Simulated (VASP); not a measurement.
# SrHfO3: NMR shieldings

What are the shielding tensors of SrHfO3? The cell has space group P4mm, a computed entry that need not be the common form of this compound. The start is a computed cell from the Materials Project.

Method: LDA; plane waves and PAW (Hf_sv_GW, Sr_sv, O), in the first sound run; inputs show where later runs differ, in VASP 6.6.1.

This is a report of a sequence of runs, with most program output left out.

### 1. The structure

It takes space group P4mm (No. 99, tetragonal). Conventional cell: a = 4.138 Å, b = 4.138 Å, c = 4.147 Å, α = 90.00°, β = 90.00°, γ = 90.00°. Nearest to Hf lie 6 O at 2.04 to 2.10 Å. Nearest to Sr lie 12 O at 2.82 to 3.05 Å. O has 2 Hf at 2.04 to 2.10 Å and 4 Sr at 2.93 Å nearest. O has 2 Hf at 2.07 Å and 4 Sr at 2.82 to 3.05 Å nearest. Farther neighbours and most contacts between anions are not listed.

Structure file:

```xyz
5
Lattice="4.1381 0.0000 0.0000 0.0000 4.1381 0.0000 0.0000 0.0000 4.1467" Properties=species:S:1:pos:R:3 pbc="T T T"
Hf    0.0000    0.0000    4.1170
Sr    2.0691    2.0691    2.1348
O     0.0000    0.0000    2.0150
O     0.0000    2.0691    4.0440
O     2.0691    0.0000    4.0440
```

### 2. Ground state

A ground-state run shows first whether the cell has a gap, which the next steps need; its size sets how fine their mesh has to be.

INCAR reads:

```
SYSTEM = SrHfO3
PREC = Accurate
ENCUT = 520
EDIFF = 1E-07
NELM = 100
ISMEAR = 0
SIGMA = 0.01
LREAL = .FALSE.
ALGO = Normal
GGA = CA
NBANDS = 26
LASPH = .TRUE.
LORBIT = 11
LWAVE = .FALSE.
LCHARG = .FALSE.
KPAR = 2
```

POSCAR reads:

```
SrHfO3
1.0
    4.1381090000      0.0000000000      0.0000000000
    0.0000000000      4.1381090000      0.0000000000
    0.0000000000      0.0000000000      4.1467360000
Hf Sr O
1 1 3
Direct
    0.0000000000      0.0000000000      0.9928190000
    0.5000000000      0.5000000000      0.5148160000
    0.0000000000      0.0000000000      0.4859320000
    0.0000000000      0.5000000000      0.9752170000
    0.5000000000      0.0000000000      0.9752170000
```

KPOINTS reads:

```
Automatic mesh
0
Gamma
6 6 6
0 0 0
```

Potentials, in the order of the species: Hf_sv_GW, Sr_sv and O (PBE family, release 64).

The run is started by

```sh
$ mpirun -np 2 vasp_std
```

The job ended after 13 s (2 MPI ranks of Intel Xeon 6975P-C (Granite Rapids), shared host; peak memory 0.41 GiB; 26 s of CPU time).

The gap is read on the k-mesh alone, so it is an upper bound where the band edges lie off the mesh. The PAW data sets were made with PBE, though LDA sets exist; this is a small mismatch.

This step gave:

| Property | Result |
| --- | --- |
| free energy (TOTEN) | -49.91 eV |
| Fermi energy | 3.290 eV |
| pressure | -7.805 GPa |
| gap on the k-mesh | 3.576 eV |
| least direct gap on the k-mesh | 3.844 eV |

The cell has a gap of 3.58 eV on this mesh and a pressure of -7.8 GPa, which holds the misfit of the given cell and coordinates with this functional, and any error of cutoff, mesh and data sets. Spin-orbit coupling is left out, which can shift or reorder these edges. Forces of up to 0.082 eV/Å remain in these settings, with PBE data sets under LDA.

### 3. Shielding tensors

This step: chemical shifts by linear response (GIPAW), LDA; plane waves and PAW (Hf_sv_GW, Sr_sv, O) (VASP 6.6.1).

LCHIMAG computes the induced currents by linear response. It needs tightly converged orbitals and a cutoff well above the default; LEFG adds the field gradients at no cost.

INCAR reads:

```
SYSTEM = SrHfO3
PREC = Accurate
ENCUT = 560
EDIFF = 1E-09
NELM = 100
ISMEAR = 0
SIGMA = 0.01
LREAL = .FALSE.
ALGO = Normal
GGA = CA
NBANDS = 26
LASPH = .TRUE.
LWAVE = .FALSE.
LCHARG = .FALSE.
KPAR = 2
LCHIMAG = .TRUE.
LEFG = .TRUE.
DQ = 0.001
ICHIBARE = 1
LNMR_SYM_RED = .TRUE.
```

POSCAR is that of step 2.

KPOINTS is that of step 2.

Potentials, in the order of the species: Hf_sv_GW, Sr_sv and O (LDA family, release 64).

The run is started by

```sh
$ mpirun -np 2 vasp_std
```

The job ended after 4.7 min (2 MPI ranks; peak memory 1.2 GiB).

The atoms bear forces, and field gradients depend strongly on their positions. Spin-orbit coupling is left out, which changes shieldings on and beside heavy atoms by much.

Numbers from this step:

```yaml
free_energy_toten: -49.76 eV
fermi_energy: 3.347 eV
pressure: -7.911 GPa
gap_on_the_k_mesh: 3.574 eV
least_direct_gap_on_the_k_mesh: 3.845 eV
```

Valence and core; the G = 0 term is that of a spherical sample. NMR shielding, by row:

```csv
atom,isotropic shielding (ppm),span (ppm),skew,isotropic shielding without the G = 0 term (ppm)
Hf1,4097,36.59,1,4086
Sr2,2962,0.1682,-1,2952
O3,-90.56,248.1,1,-101.3
O4,-92.84,243.9,0.9557,-103.6
O5,-92.84,243.9,0.9557,-103.6
```

Ordered as |Vzz| ≥ |Vxx| ≥ |Vyy|, the program's way. Electric field gradients, by row:

```csv
atom,Vxx (V/Å²),Vyy (V/Å²),Vzz (V/Å²),asymmetry
Hf1,-0.999,-0.999,1.997,0
Sr2,-1.532,-1.532,3.063,0
O3,9.351,9.351,-18.7,0
O4,9.476,8.433,-17.91,0.058
O5,9.476,8.433,-17.91,0.058
```

### 4. Cell stretched

A changed volume shows how shieldings follow the bond lengths.

INCAR is that of step 3.

Changes to POSCAR since step 3:

```diff
@@ -2,5 +2,5 @@
 1.0
-    4.1381090000      0.0000000000      0.0000000000
-    0.0000000000      4.1381090000      0.0000000000
-    0.0000000000      0.0000000000      4.1467360000
+    4.1925640474      0.0000000000      0.0000000000
+    0.0000000000      4.1925640474      0.0000000000
+    0.0000000000      0.0000000000      4.2013045736
 Hf Sr O
```

KPOINTS is that of step 3.

The run is started by

```sh
$ mpirun -np 2 vasp_std
```

Run time: 4.9 min. Hardware: 2 MPI ranks; peak memory 1.2 GiB.

Numbers from this step:

- free energy (TOTEN): -49.57 eV
- Fermi energy: 3.075 eV
- pressure: -13.38 GPa
- gap on the k-mesh: 3.497 eV
- least direct gap on the k-mesh: 3.818 eV

Valence and core; the G = 0 term is that of a spherical sample. NMR shielding, by row:

```csv
atom,isotropic shielding (ppm),span (ppm),skew,isotropic shielding without the G = 0 term (ppm)
Hf1,4151,33.99,1,4141
Sr2,2985,0.3008,-1,2974
O3,-97.08,254.2,1,-107.5
O4,-99.07,249.7,0.958,-109.5
O5,-99.07,249.7,0.958,-109.5
```

Ordered as |Vzz| ≥ |Vxx| ≥ |Vyy|, the program's way. Electric field gradients, by row:

```csv
atom,Vxx (V/Å²),Vyy (V/Å²),Vzz (V/Å²),asymmetry
Hf1,-0.976,-0.976,1.951,0
Sr2,-1.453,-1.453,2.906,0
O3,6.587,6.587,-13.17,0
O4,6.733,5.697,-12.43,0.083
O5,6.733,5.697,-12.43,0.083
```

Against the first shielding run the largest change is +53.8 ppm, on Hf1.

### 5. Atoms moved

The atoms are moved at random, which breaks the symmetry and shows how shieldings follow the geometry.

INCAR is that of step 4.

POSCAR reads:

```
SrHfO3
1.0
    4.1381090000      0.0000000000      0.0000000000
    0.0000000000      4.1381090000      0.0000000000
    0.0000000000      0.0000000000      4.1467360000
Hf Sr O
1 1 3
Direct
   -0.0117140000      0.0169960000      1.0289600000
    0.4505230000      0.4887270000      0.4997530000
   -0.0058290000      0.0062900000      0.4956420000
   -0.0061230000      0.4888840000      0.9686100000
    0.5069430000      0.0150330000      0.9704260000
```

KPOINTS is that of step 4.

The run is started by

```sh
$ mpirun -np 2 vasp_std
```

The job ended after 14 min (2 MPI ranks; peak memory 2.7 GiB; 27 min of CPU time).

Numbers from this step:

* free energy (TOTEN): -49.44 eV
* Fermi energy: 3.328 eV
* pressure: -5.596 GPa
* gap on the k-mesh: 3.753 eV
* least direct gap on the k-mesh: 4.193 eV

Valence and core; the G = 0 term is that of a spherical sample. NMR shielding, by row:

```csv
atom,isotropic shielding (ppm),span (ppm),skew,isotropic shielding without the G = 0 term (ppm)
Hf1,4019,387.5,0.8522,4008
Sr2,2952,19.92,0.3396,2941
O3,-107.2,301.7,0.9837,-118.1
O4,-89.9,245.8,0.6839,-100.8
O5,-80.75,243,0.618,-91.67
```

Ordered as |Vzz| ≥ |Vxx| ≥ |Vyy|, the program's way. Electric field gradients, by row:

```csv
atom,Vxx (V/Å²),Vyy (V/Å²),Vzz (V/Å²),asymmetry
Hf1,58.88,27.96,-86.84,0.356
Sr2,4.752,0.251,-5.003,0.9
O3,14.96,13.16,-28.11,0.064
O4,8.468,6.171,-14.64,0.157
O5,7.804,5.286,-13.09,0.192
```

Against the first shielding run the largest change is -77.9 ppm, on Hf1.

### 6. What came out

| Item | Value |
| --- | --- |
| Hf, isotropic shielding | 4097.2 ppm |
| Sr, isotropic shielding | 2962.4 ppm |
| O, isotropic shielding | -92.8, -90.6 ppm |

What this shows: At LDA, in the first shielding run, the isotropic shieldings are Hf 4097.2 ppm; Sr 2962.4 ppm; O -92.8, -90.6 ppm. In the first shielding run the widest tensor is that of O3, with a span (largest less smallest principal value) of 248 ppm. The largest field gradient of that run is Vzz = -18.7 V/Å² at O3. Shifts were not obtained, since a shift is the shielding of a reference compound, computed alike, less these values; differences between sites of one element need no reference, and the more shielded site has the lower shift. The G = 0 term is the part set by the sample's shape, taken here for a sphere. Spin-orbit effects on the shifts of and near heavy atoms are left out. No finer mesh was run, so convergence in it isn't shown. VASP's guide advises NLSPLINE for shieldings, which this input doesn't set; the effect wasn't tested. The cell has space group P4mm, a computed entry that need not be the common form of this compound. The given cell is kept, although it stands at -7.9 GPa at LDA and ENCUT = 560 eV, which holds the mismatch of the given cell with this functional, any error of the entry itself and any basis-set error. The atoms weren't relaxed and carry forces of up to 0.083 eV/Å at LDA in the first shielding run, so the numbers belong to the given coordinates, and a relaxation would change them.

[Lines on the potential files, build, host, timing and source positions are cut from VASP's logs without a mark.]

[Logs are printed without paths, hosts, clocks, repeated set-up lines and the standing remarks that a program may print on its own settings, such as how far it seeks lower states.]

[Hosts, paths, dates, database ids (printed as entryN), source tags and the programs' standing remarks are cut or masked in the printed files.]
